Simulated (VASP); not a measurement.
# Rb2TlInCl6 (I4/m) in VASP: single point with PBEsol

Aim: the single point of Rb2TlInCl6 with PBEsol.

Everything below comes from runs of VASP 6.6.1. Logs are shortened: lines on timing, memory, paths and dates and some standing lists are left out, and cuts for length are marked.

### 1 The cell of the first run

It takes space group I4/m (No. 87, tetragonal). Conventional cell: a = 7.727 Å, b = 7.727 Å, c = 10.928 Å, α = 90.00°, β = 90.00°, γ = 90.00°. Within 4.9 Å of Rb (site symmetry -4) lie 12 Cl at 3.77 to 3.98 Å and 4 Tl at 4.73 Å and 4 In at 4.73 Å. Within 3.9 Å of Tl (site symmetry 4/m) lie 6 Cl at 2.95 Å. Within 3.3 Å of In (site symmetry 4/m) lie 6 Cl at 2.51 to 2.52 Å. Within 3.3 Å of Cl (site symmetry m) lie 1 In at 2.52 Å and 1 Tl at 2.95 Å. Within 3.3 Å of Cl (site symmetry 4) lie 1 In at 2.51 Å and 1 Tl at 2.95 Å.

### 2 Single point, PBEsol (atoms displaced along a vibrational mode)

INCAR

```
ALGO = Normal ; EDIFF = 1E-6
ENCUT = 520 ; GGA = PS
ISIF = 2 ; ISMEAR = 0
LASPH = True ; LCHARG = False
LREAL = False ; LWAVE = False
NBANDS = 54 ; NELM = 60
PREC = Accurate ; SIGMA = 0.05
```

KPOINTS

```
k-points
0
Gamma
  4 4 4
```

POSCAR

```
Rb2TlInCl6
1.0
    0.0000000000      5.4638810004      5.4638810004
    5.4638810004      0.0000000000      5.4638810004
    5.4638810004      5.4638810004      0.0000000000
Rb Tl In Cl
2 1 1 6
Direct
    0.7500000000      0.7500000000      0.7500000000
    0.2500000000      0.2500000000      0.2500000000
    0.5000000000      0.5000000000      0.5000000000
    0.0000000000      0.0000000000      0.0000000000
    0.7562805655      0.2437194345      0.2162664207
    0.2299929276      0.2299929276      0.7700070724
    0.2437194345      0.7562805655      0.7837335793
    0.2162664207      0.7837335793      0.2437194345
    0.7837335793      0.2162664207      0.7562805655
    0.7700070724      0.7700070724      0.2299929276
```

Potentials or basis: VASP PAW PBE potentials, release 64 (Rb_sv, Tl_d, In_d, Cl).

On the command line:

```
$ cat potpaw_PBE.64/Rb_sv/POTCAR potpaw_PBE.64/Tl_d/POTCAR potpaw_PBE.64/In_d/POTCAR potpaw_PBE.64/Cl/POTCAR > POTCAR
$ mpirun -np 1 vasp_std > vasp.out
```

OUTCAR:

```text
EDIFF = 1E-6
   ENCUT = 520
   GGA = PS
   ISIF = 2
   ISMEAR = 0
   LASPH = True
   LREAL = False
   NELM = 60
   PREC = Accurate

 ion  position               nearest neighbor table
   1  0.750  0.750  0.750-   9 3.77   8 3.77   5 3.77   7 3.77  10 3.87   6 3.87   6 3.87  10 3.87
                             9 3.98   7 3.98   5 3.98   8 3.98   4 4.73   3 4.73   3 4.73   4 4.73
   2  0.250  0.250  0.250-   5 3.77   7 3.77   9 3.77   8 3.77   6 3.87  10 3.87   6 3.87  10 3.87
                             9 3.98   5 3.98   8 3.98   7 3.98   3 4.73   4 4.73   4 4.73   4 4.73
   3  0.500  0.500  0.500-   6 2.95  10 2.95   7 2.95   8 2.95   9 2.95   5 2.95   2 4.73   2 4.73
                             1 4.73   2 4.73   2 4.73   1 4.73   1 4.73   1 4.73
   4  0.000  0.000  0.000-   6 2.51  10 2.51   7 2.52   8 2.52   9 2.52   5 2.52   1 4.73   1 4.73
                             1 4.73   2 4.73   1 4.73   2 4.73   2 4.73   2 4.73
   5  0.756  0.244  0.216-   4 2.52   3 2.95   1 3.77   2 3.77   2 3.98   1 3.98
   6  0.230  0.230  0.770-   4 2.51   3 2.95   2 3.87   1 3.87   1 3.87   2 3.87
   7  0.244  0.756  0.784-   4 2.52   3 2.95   1 3.77   2 3.77   2 3.98   1 3.98
   8  0.216  0.784  0.244-   4 2.52   3 2.95   1 3.77   2 3.77   1 3.98   2 3.98
   9  0.784  0.216  0.756-   4 2.52   3 2.95   1 3.77   2 3.77   1 3.98   2 3.98
  10  0.770  0.770  0.230-   4 2.51   3 2.95   1 3.87   1 3.87   2 3.87   2 3.87

  LATTYP: Found a face centered cubic cell.
 ALAT       =    10.9277620008

  Lattice vectors:

 A1 = (   0.0000000000,   5.4638810004,   5.4638810004)
 A2 = (   5.4638810004,   0.0000000000,   5.4638810004)
 A3 = (   5.4638810004,   5.4638810004,   0.0000000000)

Analysis of symmetry for initial positions (statically):
=====================================================================
 Subroutine PRICEL returns:
 Original cell was already a primitive cell.

 Routine SETGRP: Setting up the symmetry group for a
 face centered cubic supercell.

 Subroutine GETGRP returns: Found  8 space group operations
 (whereof  8 operations were pure point group operations)
 out of a pool of 48 trial point group operations.

The static configuration has the point symmetry C_4h.

Analysis of symmetry for dynamics (positions and initial velocities):
=====================================================================
 Subroutine PRICEL returns:
 Original cell was already a primitive cell.

 Routine SETGRP: Setting up the symmetry group for a
 face centered cubic supercell.

 Subroutine GETGRP returns: Found  8 space group operations
 (whereof  8 operations were pure point group operations)
 out of a pool of 48 trial point group operations.

The dynamic configuration has the point symmetry C_4h.

 Subroutine INISYM returns: Found  8 space group operations
 (whereof  8 operations are pure point group operations),
 and found     1 'primitive' translations

----------------------------------------------------------------------------------------

                                     Primitive cell

  volume of cell :     326.2374

  direct lattice vectors                    reciprocal lattice vectors
     0.000000000  5.463881000  5.463881000    -0.091510046  0.091510046  0.091510046
     5.463881000  0.000000000  5.463881000     0.091510046 -0.091510046  0.091510046
     5.463881000  5.463881000  0.000000000     0.091510046  0.091510046 -0.091510046

  length of vectors
     7.727094614  7.727094614  7.727094614     0.158500049  0.158500049  0.158500049

  position of ions in fractional coordinates (direct lattice)
     0.750000000  0.750000000  0.750000000
     0.250000000  0.250000000  0.250000000
     0.500000000  0.500000000  0.500000000
     0.000000000  0.000000000  0.000000000
     0.756280565  0.243719435  0.216266421
     0.229992928  0.229992928  0.770007072
     0.243719435  0.756280565  0.783733579
     0.216266421  0.783733579  0.243719435
     0.783733579  0.216266421  0.756280565
     0.770007072  0.770007072  0.229992928

  ion indices of the primitive-cell ions
   primitive index   ion index
                 1           1
                 2           2
                 3           3
                 4           4
                 5           5
                 6           6
                 7           7
                 8           8
                 9           9
                10          10

----------------------------------------------------------------------------------------

 KPOINTS: k-points

Automatic generation of k-mesh.
 Grid dimensions read from file:
 generate k-points for:    4    4    4

 Generating k-lattice:

  Cartesian coordinates                     Fractional coordinates (reciprocal lattice)
    -0.022877511  0.022877511  0.022877511     0.250000000  0.000000000  0.000000000
     0.022877511 -0.022877511  0.022877511     0.000000000  0.250000000  0.000000000
     0.022877511  0.022877511 -0.022877511     0.000000000  0.000000000  0.250000000

  Length of vectors
     0.039625012  0.039625012  0.039625012

  Shift w.r.t. Gamma in fractional coordinates (k-lattice)
     0.000000000  0.000000000  0.000000000

 Subroutine IBZKPT returns following result:
 ===========================================

 Found     14 irreducible k-points:

 Following reciprocal coordinates:
            Coordinates               Weight
  0.000000  0.000000  0.000000      1.000000
  0.250000  0.000000  0.000000      8.000000
  0.500000  0.000000  0.000000      4.000000
  0.250000  0.250000  0.000000      2.000000
  0.000000  0.250000  0.250000      4.000000
  0.500000  0.250000  0.000000      8.000000
  0.000000  0.500000  0.250000      8.000000
  0.000000  0.250000  0.500000      8.000000
 -0.250000  0.250000  0.000000      4.000000
  0.000000 -0.250000  0.250000      8.000000
  0.500000  0.500000  0.000000      1.000000
  0.000000  0.500000  0.500000      2.000000
 -0.250000  0.500000  0.250000      4.000000
  0.250000 -0.250000  0.500000      2.000000
   k-points           NKPTS =     14   k-points in BZ     NKDIM =     14   number of bands    NBANDS=     54
   number of dos      NEDOS =    301   number of ions     NIONS =     10
   total plane-waves  NPLWV = 216000
   dimension x,y,z NGX =    60 NGY =   60 NGZ =   60
   dimension x,y,z NGXF=   120 NGYF=  120 NGZF=  120
   ions per type =               2   1   1   6
   NGX,Y,Z   is equivalent  to a cutoff of  12.91, 12.91, 12.91 a.u.
   NGXF,Y,Z  is equivalent  to a cutoff of  25.82, 25.82, 25.82 a.u.
 SYSTEM =  unknown system
   PREC   = accura    normal or accurate (medium, high low for compatibility)
   ISTART =      0    job   : 0-new  1-cont  2-samecut
   ICHARG =      2    charge: 1-file 2-atom 10-const
   ISPIN  =      1    spin polarized calculation?
   LNONCOLLINEAR =      F non collinear calculations
   LSORBIT =      F    spin-orbit coupling
   LASPH  =      T    aspherical Exc in radial PAW
   ENCUT  =  520.0 eV  38.22 Ry    6.18 a.u.  14.37 14.37 14.37*2*pi/ulx,y,z
   NELM   =     60;   NELMIN=  2; NELMDL= -5     # of ELM steps
   EDIFF  = 0.1E-05   stopping-criterion for ELM
   LREAL  =      F    real-space projection
   EDIFFG = 0.1E-04   stopping-criterion for IOM
   NSW    =      0    number of steps for IOM
   IBRION =     -1    ionic relax: 0-MD 1-quasi-New 2-CG
   NFREE  =      0    steps in history (QN), initial steepest desc. (CG)
   ISIF   =      2    stress and relaxation
   ISYM   =      2    0-nonsym 1-usesym 2-fastsym
   POTIM  = 0.5000    time-step for ionic-motion
   TEBEG  =    0.0;   TEEND  =   0.0 temperature during run
   PSTRESS=    0.0 pullay stress
   NELECT =      86.0000    total number of electrons
   NUPDOWN=      -1.0000    fix difference up-down
   EMIN   =  10.00;   EMAX   =-10.00  energy-range for DOS
   EFERMI =   0.00;   METHOD = LEGACY
   ISMEAR =     0;   SIGMA  =   0.05  broadening in eV -4-tet -1-fermi 0-gaus
   EFERMI_NEDOS =   21; number of points for ismear=-14 and -15
   IALGO  =     38    algorithm
   IMIX   =      4    mixing-type and parameters
     AMIX     =   0.40;   BMIX     =  1.00
     AMIX_MAG =   1.60;   BMIX_MAG =  1.00
  volume/ion in A,a.u.               =      32.62       220.16
  Fermi-wavevector in a.u.,A,eV,Ry     =   1.049695  1.983636 14.991707  1.101859
  Thomas-Fermi vector in A             =   2.184668
   LORBIT       =      0    0 simple, 1 ext, 2 COOP (PROOUT), +10 PAW based schemes
   GGA     = PS    functional components
   LHFCALC =     F    Hartree Fock is set to
   AEXX    =    0.0000 exact exchange contribution
   IVDW    =     0    specifies the selected vdW correction
   LEPSILON=     F    determine dielectric tensor
   LRPA    =     F    only Hartree local field effects (RPA)
 non-spin polarized calculation
 Gauss-broadening in eV      SIGMA  =   0.05
  energy-cutoff  :      520.00
  volume of cell :      326.24
 maximum number of plane-waves:      8836
 NGX is ok and might be reduce to    60
   NGX = 29   NGY = 29   NGZ = 29

 number of electron      85.9999999 magnetization

 Free energy of the ion-electron system (eV)
  ---------------------------------------------------
  ext. energy  EPLUGINS =         0.00000000
  ---------------------------------------------------
  free energy    TOTEN  =       -33.87850608 eV

  energy without entropy =      -33.87850608  energy(sigma->0) =      -33.87850608

 E-fermi :   0.8810     XC(G=0):  -7.9064

 val. band max:        0.6179880078   @ k =   0.5000   0.5000   0.0000
 cond. band min:       2.7898639205   @ k =   0.5000   0.0000   0.0000
 fundamental gap:      2.1718759127
 Fermi energy:         0.8809515615

 k-point     1 :       0.0000    0.0000    0.0000
  band No.  band energies     occupation
      1     -25.2470      2.00000
      2     -25.2457      2.00000
      3     -14.0289      2.00000
      4     -14.0189      2.00000
      5     -13.8798      2.00000
      6     -13.3629      2.00000
[... 46 lines left out ...]
     53       7.2366      0.00000
     54       7.2611      0.00000

 k-point     2 :       0.2500    0.0000    0.0000
  band No.  band energies     occupation
      1     -25.2468      2.00000
      2     -25.2459      2.00000
      3     -14.0299      2.00000
      4     -14.0199      2.00000
      5     -13.8474      2.00000
      6     -13.4027      2.00000
[... 46 lines left out ...]
     53       7.4661      0.00000
     54       7.4736      0.00000

 k-point     3 :       0.5000    0.0000    0.0000
  band No.  band energies     occupation
      1     -25.2464      2.00000
      2     -25.2464      2.00000
      3     -14.0309      2.00000
      4     -14.0208      2.00000
      5     -13.8067      2.00000
      6     -13.4571      2.00000
[... 46 lines left out ...]
     53       7.4191      0.00000
     54       7.4983      0.00000
[... 514 lines left out ...]
 k-point    13 :      -0.2500    0.5000    0.2500
  band No.  band energies     occupation
      1     -25.2464      2.00000
      2     -25.2463      2.00000
      3     -14.0543      2.00000
      4     -14.0213      2.00000
      5     -13.8041      2.00000
      6     -13.3885      2.00000
[... 46 lines left out ...]
     53       7.5680      0.00000
     54       7.8411      0.00000

 k-point    14 :       0.2500   -0.2500    0.5000
  band No.  band energies     occupation
      1     -25.2464      2.00000
      2     -25.2464      2.00000
      3     -14.0458      2.00000
      4     -14.0298      2.00000
      5     -13.8034      2.00000
      6     -13.4000      2.00000
[... 46 lines left out ...]
     53       7.5657      0.00000
     54       7.8179      0.00000

------------------------ aborting loop because EDIFF is reached ----------------------------------------

  FORCE on cell =-STRESS in cart. coord.  units (eV):
  Direction    XX          YY          ZZ          XY          YZ          ZX
  --------------------------------------------------------------------------------------
  -------------------------------------------------------------------------------------
  Total       -0.2075395     -0.2075395     -0.1138432     -0.0000001      0.0000000      0.0000000
  in kB       -1.0192427     -1.0192427     -0.5590929     -0.0000003      0.0000000      0.0000000
  external PRESSURE =      -0.8658594 kB  Pullay stress =       0.0000000 kB

 VOLUME and BASIS-vectors are now :
 -----------------------------------------------------------------------------
  energy-cutoff  :      520.00
  volume of cell :      326.24
      direct lattice vectors                 reciprocal lattice vectors
     0.000000000  5.463881000  5.463881000    -0.091510046  0.091510046  0.091510046
     5.463881000  0.000000000  5.463881000     0.091510046 -0.091510046  0.091510046
     5.463881000  5.463881000  0.000000000     0.091510046  0.091510046 -0.091510046

 POSITION                                       TOTAL-FORCE (eV/Angst)
 -----------------------------------------------------------------------------------
      8.19582      8.19582      8.19582         0.000000      0.000000      0.000000
      2.73194      2.73194      2.73194         0.000000      0.000000      0.000000
      5.46388      5.46388      5.46388         0.000000      0.000000      0.000000
      0.00000      0.00000      0.00000         0.000000      0.000000     -0.000000
      2.51331      5.31388      5.46388        -0.023996     -0.055712      0.000000
      5.46388      5.46388      2.51331         0.000000      0.000000     -0.011659
      8.41445      5.61388      5.46388         0.023996      0.055712      0.000000
      5.61388      2.51331      5.46388         0.055712     -0.023996      0.000000
      5.31388      8.41445      5.46388        -0.055712      0.023996      0.000000
      5.46388      5.46388      8.41445         0.000000      0.000000      0.011659
 -----------------------------------------------------------------------------------
    total drift:                               -0.000000     -0.000000     -0.000000

  FREE ENERGIE OF THE ION-ELECTRON SYSTEM (eV)
  ---------------------------------------------------
  free  energy   TOTEN  =       -33.8785060842 eV

  energy  without entropy=      -33.8785060842  energy(sigma->0) =      -33.87850608
```

It took 4 min on 1 thread of AMD EPYC 7R13 (Zen 3), shared host; peak memory 0.6 GiB.

What came out:

| Quantity | Value |
| --- | --- |
| Free energy | -33.8785 eV |
| Pressure | -0.1 GPa |
| Largest force | 0.061 eV/Å |
| Band gap on the k mesh | 2.17 eV (least direct gap 2.93 eV) |

Forces on the atoms (eV/Å):
```
Rb   0.000  0.000  0.000
Rb   0.000  0.000  0.000
Tl   0.000  0.000  0.000
In   0.000  0.000  0.000
Cl  -0.024 -0.056  0.000
Cl   0.000  0.000 -0.012
Cl   0.024  0.056  0.000
Cl   0.056 -0.024  0.000
Cl  -0.056  0.024  0.000
Cl   0.000  0.000  0.012
```

Caveat: the cell differs from its parent crystal (atoms displaced along a vibrational mode); the PAW data sets were made with another functional, which shifts forces and pressure a little; spin-orbit coupling is left out, which moves the levels of the heavy elements. A k mesh can miss the band edges.
